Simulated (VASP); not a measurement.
## MgCdTe2: single point with PBE

Slab: MgCdTe2, a slab with vacuum.

```
Te Mg Cd
1.0
     4.61119    0.00000    0.00000
    -2.30559    3.99341    0.00000
     0.00000    0.00000   27.17339
Te Mg Cd
4 2 2
Direct
  0.00000 0.00000 0.27601
  0.33333 0.66667 0.41172
  0.66667 0.33333 0.55225
  0.00000 0.00000 0.68797
  0.33333 0.66667 0.30852
  0.00000 0.00000 0.58477
  0.66667 0.33333 0.44775
  0.33333 0.66667 0.72399
```

The cell isn't the ideal one: the (0 0 1) slab of MgCdTe2, cut from the database cell, not relaxed.

| Property | Result |
| --- | --- |
| Program | VASP 6.6.1 |
| Task | single point |
| Functional | PBE |
| Potentials or basis | VASP PAW PBE potentials, release 64 (Te, Mg, Cd) |
| Cutoff | 520 eV |
| k mesh | 7 × 7 × 1 |
| Occupations | fermi-dirac, width 0.05 eV |
| Spin | no spin polarisation |
| Dipole correction | yes |
| Further INCAR settings | ALGO = Normal; EDIFF = 1e-07; NBANDS = 36 |

* Largest force: 0.615 eV/Å
* Band gap on the k mesh: none (metal or under the smearing width)

Forces in eV/Å, atoms in the order of the input:
```
Te   0.000  0.000  0.082
Te   0.000  0.000  0.357
Te   0.000  0.000  0.475
Te   0.000  0.000  0.615
Mg   0.000  0.000 -0.393
Mg   0.000  0.000 -0.448
Cd   0.000  0.000 -0.417
Cd   0.000  0.000 -0.270
```

Levels at points of the mesh, in eV from the Fermi level:
```
           k point  band 24  band 25  band 26  band 27  band 28  band 29
(0.00, 0.00, 0.00)    -0.45    -0.12     0.06     0.06     1.24     1.61
```

It took 7 min on 1 thread of Intel(R) Xeon(R) Platinum 8259CL CPU @ 2.50GHz (Skylake/Cascade Lake) (shared host), peak memory 0.64 GiB.

Spin-orbit coupling is left out, which matters for the levels of Te.
